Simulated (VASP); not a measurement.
## LaNi2P2: how cutoff and mesh change the relaxed cell

How far does the relaxed cell of LaNi2P2 depend on cutoff and k mesh? The starting structure is a computed structure from the Materials Project. The first relaxation on each setting starts from this cell expanded by 3 % in volume.

Main program and level: VASP 6.6.1; Kohn-Sham DFT with plane waves and PAW; PBEsol.

### Step 1. The starting structure

Symmetry: I4/mmm, No. 139, tetragonal system. Conventional cell: a = 3.997 Å, b = 3.997 Å, c = 9.635 Å, α = 90.00°, β = 90.00°, γ = 90.00°. Nearest to La lie 10 P at 3.11 to 3.52 Å and 8 Ni at 3.13 Å. Nearest to Ni lie 4 P at 2.29 Å and 4 Ni at 2.83 Å and 4 La at 3.13 Å. Nearest to P lie 4 Ni at 2.29 Å and 1 P at 2.59 Å and 5 La at 3.11 to 3.52 Å. Farther neighbours are not listed.

### Step 2. Reference relaxation

This run starts from the cell of an earlier relaxation, which isn't shown; the restart sets up the plane waves anew.

Contents of INCAR:

```
SYSTEM = LaNi2P2
PREC = Accurate
ENCUT = 450
EDIFF = 1E-06
NELM = 150
ISMEAR = 1
SIGMA = 0.15
LREAL = .FALSE.
ALGO = Normal
GGA = PS
NBANDS = 29
ISPIN = 2
MAGMOM = 0 1 -1 0 0
LASPH = .TRUE.
LMAXMIX = 6
AMIX = 0.2
BMIX = 1E-04
AMIX_MAG = 0.8
BMIX_MAG = 1E-04
LORBIT = 11
LWAVE = .FALSE.
LCHARG = .FALSE.
KPAR = 8
IBRION = 2
NSW = 50
ISIF = 3
EDIFFG = -0.006
```

Contents of POSCAR:

```
LaNi2P2
1.0
   -3.9639128287      0.0000000000      0.0000000000
    0.0000000000      3.9639128287      0.0000000000
    1.9819564143     -1.9819564143     -4.7463317631
La Ni P
1 2 2
Direct
    0.0000000000      0.0000000000      0.0000000000
    0.7500000000      0.2500000000      0.5000000000
    0.2500000000      0.7500000000      0.5000000000
    0.6304791121      0.6304791121      0.2609582242
    0.3695208879      0.3695208879      0.7390417758
```

Contents of KPOINTS:

```
Automatic mesh
0
Gamma
8 8 8
0 0 0
```

Potentials, in the order of the species: La, Ni and P (PBE family, release 64).

On the command line:

```console
$ mpirun -np 8 vasp_std
```

Output:

```text
[banner, memory and clock lines left out]
running    8 mpi-ranks, on    1 nodes
 distrk:  each k-point on    1 cores,    8 groups
 distr:  one band on    1 cores,    1 groups

 POSCAR found type information on POSCAR LaNiP
 POSCAR found :  3 types and       5 ions
|                                                                             |
|           W    W    AA    RRRRR   N    N  II  N    N   GGGG   !!!           |
|           W    W   A  A   R    R  NN   N  II  NN   N  G    G  !!!           |
|           W    W  A    A  R    R  N N  N  II  N N  N  G       !!!           |
|           W WW W  AAAAAA  RRRRR   N  N N  II  N  N N  G  GGG   !            |
|           WW  WW  A    A  R   R   N   NN  II  N   NN  G    G                |
|           W    W  A    A  R    R  N    N  II  N    N   GGGG   !!!           |
|                                                                             |
|     For optimal performance we recommend to set                             |
|       NCORE = 2 up to number-of-cores-per-socket                            |
|     NCORE specifies how many cores store one orbital (NPAR=cpu/NCORE).      |
|     This setting can greatly improve the performance of VASP for DFT.       |
|     The default, NCORE=1 might be grossly inefficient on modern             |
|     multi-core architectures or massively parallel machines. Do your        |
|     Unfortunately you need to use the default for GW and RPA                |
|     calculations (for HF NCORE is supported but not extensively tested      |
|     yet).                                                                   |
|                                                                             |

|                                                                             |
|               ----> ADVICE to this user running VASP <----                  |
|                                                                             |
|     You enforced a specific xc type in the INCAR file but a different       |
|     [... a line on the potential file left out ...]
|     I HOPE YOU KNOW WHAT YOU ARE DOING!                                     |
|                                                                             |

 LDA part: xc-table for (Slater+PW92), standard interpolation
 POSCAR, INCAR and KPOINTS ok, starting setup
 FFT: planning ... GRIDC
 FFT: planning ... GRID_SOFT
 FFT: planning ... GRID
 WAVECAR not read
 entering main loop
       N       E                     dE             d eps       ncg     rms          rms(c)
DAV:   1     0.283856970150E+03    0.28386E+03   -0.14651E+04  7180   0.181E+03
DAV:   2     0.611955873992E+01   -0.27774E+03   -0.25804E+03  7268   0.313E+02
DAV:   3    -0.354535284755E+02   -0.41573E+02   -0.38739E+02  8838   0.135E+02
DAV:   4    -0.392041688072E+02   -0.37506E+01   -0.36379E+01 12388   0.413E+01
DAV:   5    -0.393680566720E+02   -0.16389E+00   -0.16229E+00 10775   0.763E+00    0.279E+01
DAV:   6    -0.416052469249E+02   -0.22372E+01   -0.18360E+02 12270   0.155E+02    0.279E+01
DAV:   7    -0.353523711906E+02    0.62529E+01   -0.28117E+01 10747   0.788E+01    0.118E+01
DAV:   8    -0.345991613895E+02    0.75321E+00   -0.99263E+00 13440   0.305E+01    0.635E+00
DAV:   9    -0.346064900148E+02   -0.73286E-02   -0.19736E+00 12089   0.105E+01    0.245E+00
DAV:  10    -0.345757929808E+02    0.30697E-01   -0.17813E-01 12542   0.431E+00    0.145E+00
DAV:  11    -0.345597436718E+02    0.16049E-01   -0.67145E-02 12606   0.239E+00    0.694E-01
DAV:  12    -0.345577827823E+02    0.19609E-02   -0.15403E-02 13278   0.117E+00    0.359E-01
DAV:  13    -0.345578872904E+02   -0.10451E-03   -0.32350E-03 12929   0.477E-01    0.193E-01
DAV:  14    -0.345578972303E+02   -0.99399E-05   -0.81458E-04 12191   0.232E-01    0.104E-01
DAV:  15    -0.345580474296E+02   -0.15020E-03   -0.37760E-04 11315   0.120E-01    0.517E-02
DAV:  16    -0.345580793532E+02   -0.31924E-04   -0.16279E-04 13459   0.595E-02    0.333E-02
DAV:  17    -0.345580840213E+02   -0.46681E-05   -0.11086E-05 11448   0.210E-02    0.292E-02
DAV:  18    -0.345580954000E+02   -0.11379E-04   -0.16318E-04 11684   0.110E-01    0.133E-02
DAV:  19    -0.345580949387E+02    0.46132E-06   -0.17610E-05 12243   0.323E-02    0.927E-03
DAV:  20    -0.345580941500E+02    0.78863E-06   -0.20175E-06  9101   0.134E-02
   1 F= -.34558094E+02 E0= -.34557235E+02  d E =-.345581E+02  mag=     0.0000
[...]
2 F= -.34557968E+02 E0= -.34557098E+02  d E =0.126052E-03  mag=    -0.0000
[...]
3 F= -.34558088E+02 E0= -.34557224E+02  d E =0.644938E-05  mag=    -0.0000
[...]
4 F= -.34558100E+02 E0= -.34557237E+02  d E =-.543876E-05  mag=     0.0000
 curvature:  -0.15 expect dE=-0.679E-05 dE for cont linesearch -0.519E-05
 ZBRENT: bisectioning
 opt :   0.1494  next Energy=   -34.558110 (dE=-0.161E-04)
 bond charge predicted
       N       E                     dE             d eps       ncg     rms          rms(c)
DAV:   1    -0.345581740266E+02   -0.73833E-04   -0.10341E-03  8596   0.370E-01    0.772E-02
DAV:   2    -0.345581373590E+02    0.36668E-04   -0.64969E-04 11630   0.365E-01    0.390E-02
DAV:   3    -0.345581092904E+02    0.28069E-04   -0.12457E-04 11812   0.154E-01    0.187E-02
DAV:   4    -0.345581031079E+02    0.61825E-05   -0.37779E-05 11660   0.486E-02    0.814E-03
DAV:   5    -0.345581019923E+02    0.11156E-05   -0.52927E-06  9541   0.273E-02    0.424E-03
DAV:   6    -0.345581014352E+02    0.55713E-06   -0.20172E-06  5633   0.135E-02
   5 F= -.34558101E+02 E0= -.34557241E+02  d E =-.728513E-05  mag=     0.0000
 curvature:  -0.31 expect dE=-0.168E-05 dE for cont linesearch -0.242E-06
 trial: gam= 0.00000 g(F)=  0.185E-05 g(S)=  0.359E-05 ort =-0.127E-04 (trialstep = 0.830E+00)
 search vector abs. value=  0.544E-05
 reached required accuracy - stopping structural energy minimisation
```

Run time: 91 s. Hardware: 8 MPI ranks of Intel Xeon Platinum 8488C (Sapphire Rapids), shared host; peak memory 2.9 GiB.

The logs omit lines about the potential files and the build; timing stands in the text.

OUTCAR, selected parts (step 2):

```text
ion  position               nearest neighbor table
   1  0.000  0.000  0.000-   4 3.06   5 3.06   4 3.06   4 3.06   5 3.06   5 3.06   4 3.06   5 3.06
                             3 3.09   2 3.09   3 3.09   2 3.09   2 3.09   2 3.09   3 3.09   3 3.09
   2  0.750  0.250  0.500-   4 2.28   5 2.28   5 2.28   4 2.28   3 2.80   3 2.80   3 2.80   3 2.80
                             1 3.09   1 3.09   1 3.09   1 3.09
   3  0.250  0.750  0.500-   4 2.28   5 2.28   5 2.28   4 2.28   2 2.80   2 2.80   2 2.80   2 2.80
                             1 3.09   1 3.09   1 3.09   1 3.09
   4  0.630  0.630  0.261-   2 2.28   3 2.28   3 2.28   2 2.28   5 2.48   1 3.06   1 3.06   1 3.06
                             1 3.06
   5  0.370  0.370  0.739-   2 2.28   3 2.28   3 2.28   2 2.28   4 2.48   1 3.06   1 3.06   1 3.06
                             1 3.06

  LATTYP: Found a body centered tetragonal cell.
 ALAT       =     3.9639128287
 C/A-ratio  =     2.3947710095

 Subroutine GETGRP returns: Found 16 space group operations
 (whereof 16 operations were pure point group operations)

The static configuration has the point symmetry D_4h.

 Found     59 irreducible k-points:

   k-points           NKPTS =     59   k-points in BZ     NKDIM =     59   number of bands    NBANDS=     29

   dimension x,y,z NGX =    28 NGY =   28 NGZ =   40
   dimension x,y,z NGXF=    56 NGYF=   56 NGZF=   80

   ENCUT  =  450.0 eV  33.07 Ry    5.75 a.u.   6.86  6.86  9.53*2*pi/ulx,y,z

   NELECT =      41.0000    total number of electrons

 k-points in reciprocal lattice and weights: Automatic mesh
   0.00000000  0.00000000  0.00000000       0.002
   0.12500000  0.00000000 -0.00000000       0.016
   0.25000000  0.00000000 -0.00000000       0.016
   0.37500000  0.00000000  0.00000000       0.016
   0.50000000  0.00000000 -0.00000000       0.008
   0.12500000  0.12500000 -0.00000000       0.016
   0.25000000  0.12500000  0.00000000       0.031
   0.37500000  0.12500000 -0.00000000       0.031
   0.50000000  0.12500000  0.00000000       0.031
[...]
0.12500000  0.12500000  0.37500000       0.008
   0.00000000  0.00000000  0.50000000       0.002

 average (electrostatic) potential at core
       1 -92.4562       2 -80.6495       3 -80.6495       4 -78.4108       5 -78.4108

 E-fermi :  10.6827

 spin component 1
 k-point     1 :       0.0000    0.0000    0.0000
  band No.  band energies     occupation
    ...
     16       8.9175      1.00000
     17       8.9175      1.00000
     18       9.0116      1.00000
     19       9.4878      1.00000
     20       9.7523      1.00000
     21      10.8897     -0.03246
     22      10.8897     -0.03246
     23      12.4897     -0.00000
     24      13.5198     -0.00000
     25      13.6995      0.00000
    ...

 k-point     2 :       0.1250    0.0000   -0.0000
  band No.  band energies     occupation
    ...
     16       8.8542      1.00000
     17       8.9048      1.00000
     18       8.9486      1.00000
     19       9.5582      1.00000
     20       9.8442      1.00000
     21      10.6827      0.49995
     22      11.0421     -0.00182
     23      12.7724     -0.00000
     24      13.5100     -0.00000
     25      13.7055      0.00000
    ...

 k-point     3 :       0.2500    0.0000   -0.0000
  band No.  band energies     occupation
    ...
     17       8.7291      1.00000
     18       8.8906      1.00000
     19       9.7210      1.00000
     20       9.9772      1.00000
     21      10.5346      1.02373
     22      11.6433     -0.00000
     23      12.8340     -0.00000
     24      13.4663     -0.00000
     25      13.4917     -0.00000
     26      13.6776     -0.00000
    ...

 k-point     4 :       0.3750    0.0000    0.0000
  band No.  band energies     occupation
    ...
     16       8.5055      1.00000
     17       8.5732      1.00000
     18       8.8823      1.00000
     19       9.8539      1.00000
     20      10.1471      1.00000
     21      10.9745     -0.00951
     22      12.0000     -0.00000
     23      12.6017     -0.00000
     24      13.1181     -0.00000
     25      13.3004     -0.00000
    ...

 k-point     5 :       0.5000    0.0000   -0.0000
  band No.  band energies     occupation
    ...
     15       8.3297      1.00000
     16       8.4114      1.00000
     17       8.5450      1.00000
     18       8.8723      1.00000
     19       9.7853      1.00000
     20      10.7870      0.04178
     21      11.1672     -0.00002
     22      11.3465     -0.00000
     23      12.7997     -0.00000
     24      13.0392     -0.00000
    ...

 k-point     6 :       0.1250    0.1250   -0.0000
  band No.  band energies     occupation
    ...
     17       8.8969      1.00000
     18       8.9871      1.00000
     19       9.7169      1.00000
     20       9.8743      1.00000
     21      10.4198      1.01631
     22      11.5516     -0.00000
     23      13.0386     -0.00000
     24      13.3510     -0.00000
     25      13.5800     -0.00000
     26      13.6752     -0.00000
    ...

  Total        0.0129979      0.0129979     -0.0058068      0.0000000      0.0000000     -0.0000000
  in kB        0.2793410      0.2793410     -0.1247961      0.0000000      0.0000000     -0.0000000
  external PRESSURE =       0.1446287 kB  Pullay stress =       0.0000000 kB

  energy-cutoff  :      450.00
  volume of cell :       74.55
      direct lattice vectors                 reciprocal lattice vectors
    -3.963468929  0.000000000  0.000000000    -0.252304236  0.000000000 -0.105359022
     0.000000000  3.963468929  0.000000000    -0.000000000  0.252304236 -0.105359022
     1.981734464 -1.981734464 -4.745678070    -0.000000000  0.000000000 -0.210718044

 POSITION                                       TOTAL-FORCE (eV/Angst)
 -----------------------------------------------------------------------------------
     -0.00000      0.00000     -0.00000         0.000000     -0.000000      0.000000
     -1.98173      0.00000     -2.37284        -0.000000     -0.000000      0.000000
     -0.00000      1.98173     -2.37284         0.000000      0.000000     -0.000000
     -1.98173      1.98173     -1.23840         0.000000     -0.000000      0.004379
     -0.00000      0.00000     -3.50728        -0.000000      0.000000     -0.004379
 -----------------------------------------------------------------------------------
    total drift:                               -0.000000      0.000000     -0.000000

  FREE ENERGIE OF THE ION-ELECTRON SYSTEM (eV)
  ---------------------------------------------------
  free  energy   TOTEN  =       -34.5581014352 eV

  energy  without entropy=      -34.5555194620  energy(sigma->0) =      -34.55724078

 reached required accuracy - stopping structural energy minimisation

 total charge
# of ion       s       p       d       f       tot
--------------------------------------------------
    1        2.034   5.640   0.844   0.179   8.698
    2        0.464   0.570   8.489   0.000   9.523
    3        0.464   0.570   8.489   0.000   9.523
    4        1.008   1.439   0.000   0.000   2.447
    5        1.008   1.439   0.000   0.000   2.447
--------------------------------------------------
tot          4.977   9.657  17.823   0.179  32.637

 magnetization (x)
# of ion       s       p       d       f       tot
--------------------------------------------------
    1        0.000   0.000   0.000   0.000   0.000
    2       -0.000  -0.000  -0.000   0.000  -0.000
    3        0.000   0.000   0.000   0.000   0.000
    4        0.000   0.000   0.000   0.000   0.000
    5        0.000   0.000   0.000   0.000   0.000
--------------------------------------------------
tot          0.000   0.000   0.000   0.000   0.000

[... 1 further part left out ...]
```

The moments of the start collapse, so the state is non-magnetic; other starts or orders were not tried. The PAW data sets were made with PBE, which is usual practice but a small mismatch for other functionals. The run keeps the 16 symmetry operations of its start, so it cannot find a distortion of lower symmetry.

The reference relaxation ends at 14.910 Å³ an atom.

### Step 3. Relaxation with a cutoff of 270 eV

Against step 2 the input has ENCUT = 270. This run starts from the cell of an earlier relaxation, which isn't shown; the restart sets up the plane waves anew.

Changes to INCAR since step 2:

```diff
@@ -2,3 +2,3 @@
 PREC = Accurate
-ENCUT = 450
+ENCUT = 270
 EDIFF = 1E-06
```

Contents of POSCAR:

```
LaNi2P2
1.0
   -3.9573627507      0.0000000000      0.0000000000
    0.0000000000      3.9573627507      0.0000000000
    1.9786813753     -1.9786813753     -4.7385239356
La Ni P
1 2 2
Direct
    0.0000000000      0.0000000000      0.0000000000
    0.7500000000      0.2500000000      0.5000000000
    0.2500000000      0.7500000000      0.5000000000
    0.6302107708      0.6302107708      0.2604215417
    0.3697892292      0.3697892292      0.7395784583
```

KPOINTS is that of step 2.

On the command line:

```console
$ mpirun -np 8 vasp_std
```

Output:

```text
[banner, memory and clock lines left out]
running    8 mpi-ranks, on    1 nodes
[...]
[... a notice as in an earlier step ...]

 [... a notice as in an earlier step ...]

 LDA part: xc-table for (Slater+PW92), standard interpolation
 POSCAR, INCAR and KPOINTS ok, starting setup
[...]
entering main loop
       N       E                     dE             d eps       ncg     rms          rms(c)
DAV:   1     0.227356440698E+03    0.22736E+03   -0.10401E+04  7060   0.116E+03
DAV:   2    -0.575972611269E+01   -0.23312E+03   -0.21859E+03  7242   0.267E+02
DAV:   3    -0.368639310927E+02   -0.31104E+02   -0.29151E+02  9054   0.105E+02
DAV:   4    -0.392779431854E+02   -0.24140E+01   -0.23509E+01 12303   0.310E+01
[...]
DAV:  17    -0.345367018370E+02    0.28077E-05   -0.11130E-05 10883   0.281E-02    0.159E-02
DAV:  18    -0.345367001677E+02    0.16693E-05   -0.17153E-05 12583   0.427E-02    0.718E-03
DAV:  19    -0.345366996181E+02    0.54959E-06   -0.19728E-06  8120   0.109E-02
   1 F= -.34536700E+02 E0= -.34535810E+02  d E =-.345367E+02  mag=    -0.0000
[... from here on, the cycles between the ionic steps are left out ...]
   2 F= -.34535920E+02 E0= -.34534974E+02  d E =0.780026E-03  mag=     0.0000
   3 F= -.34537447E+02 E0= -.34536536E+02  d E =-.747862E-03  mag=    -0.0000
   4 F= -.34537445E+02 E0= -.34536535E+02  d E =-.745663E-03  mag=     0.0000
   5 F= -.34537447E+02 E0= -.34536535E+02  d E =-.746980E-03  mag=     0.0000
   6 F= -.34537499E+02 E0= -.34536598E+02  d E =-.521450E-04  mag=    -0.0000
   7 F= -.34537532E+02 E0= -.34536649E+02  d E =-.857122E-04  mag=    -0.0000
[...]
reached required accuracy - stopping structural energy minimisation
```

Elapsed: 1.8 min, on 8 MPI ranks; peak memory 1.9 GiB.

Parts of OUTCAR (step 3):

```text
  Total        0.0174985      0.0174985      0.0072730      0.0000000     -0.0000000      0.0000000
  in kB        0.3795732      0.3795732      0.1577629      0.0000000     -0.0000000      0.0000000
  external PRESSURE =       0.3056364 kB  Pullay stress =       0.0000000 kB

 POSITION                                       TOTAL-FORCE (eV/Angst)
 -----------------------------------------------------------------------------------
      0.00000      0.00000     -0.00000        -0.000000     -0.000000      0.000000
     -1.97652      0.00000     -2.36333         0.000000     -0.000000     -0.000000
     -0.00000      1.97652     -2.36333        -0.000000      0.000000      0.000000
     -1.97652      1.97652     -1.22856         0.000000     -0.000000      0.001074
     -0.00000      0.00000     -3.49810        -0.000000      0.000000     -0.001074
 -----------------------------------------------------------------------------------
    total drift:                               -0.000000     -0.000000     -0.000000

  FREE ENERGIE OF THE ION-ELECTRON SYSTEM (eV)
  ---------------------------------------------------
  free  energy   TOTEN  =       -34.5375323099 eV

  energy  without entropy=      -34.5348835091  energy(sigma->0) =      -34.53664938

 magnetization (x)
# of ion       s       p       d       f       tot
--------------------------------------------------
    1        0.000   0.000   0.000   0.000   0.000
    2       -0.000  -0.000   0.000   0.000   0.000
    3        0.000   0.000  -0.000   0.000  -0.000
    4        0.000   0.000   0.000   0.000   0.000
    5        0.000   0.000   0.000   0.000   0.000
--------------------------------------------------
tot          0.000   0.000   0.000   0.000   0.000

[... 2 parts as in an earlier step ...]

[... 2 further parts left out ...]
[key lines of the parts left out:]
E-fermi :  10.8137
```

With a cutoff of 270 eV the cell ends at 14.772 Å³ an atom, -0.92 % from the reference.

[end of part 1 of 2]

[Lines on the potential files, build, host, timing and source positions are cut from VASP's logs without a mark.]

[Logs are printed without paths, hosts, clocks, repeated set-up lines and the standing remarks that a program may print on its own settings, such as how far it seeks lower states.]

[Hosts, paths, dates, database ids (printed as entryN), source tags and the programs' standing remarks are cut or masked in the printed files.]
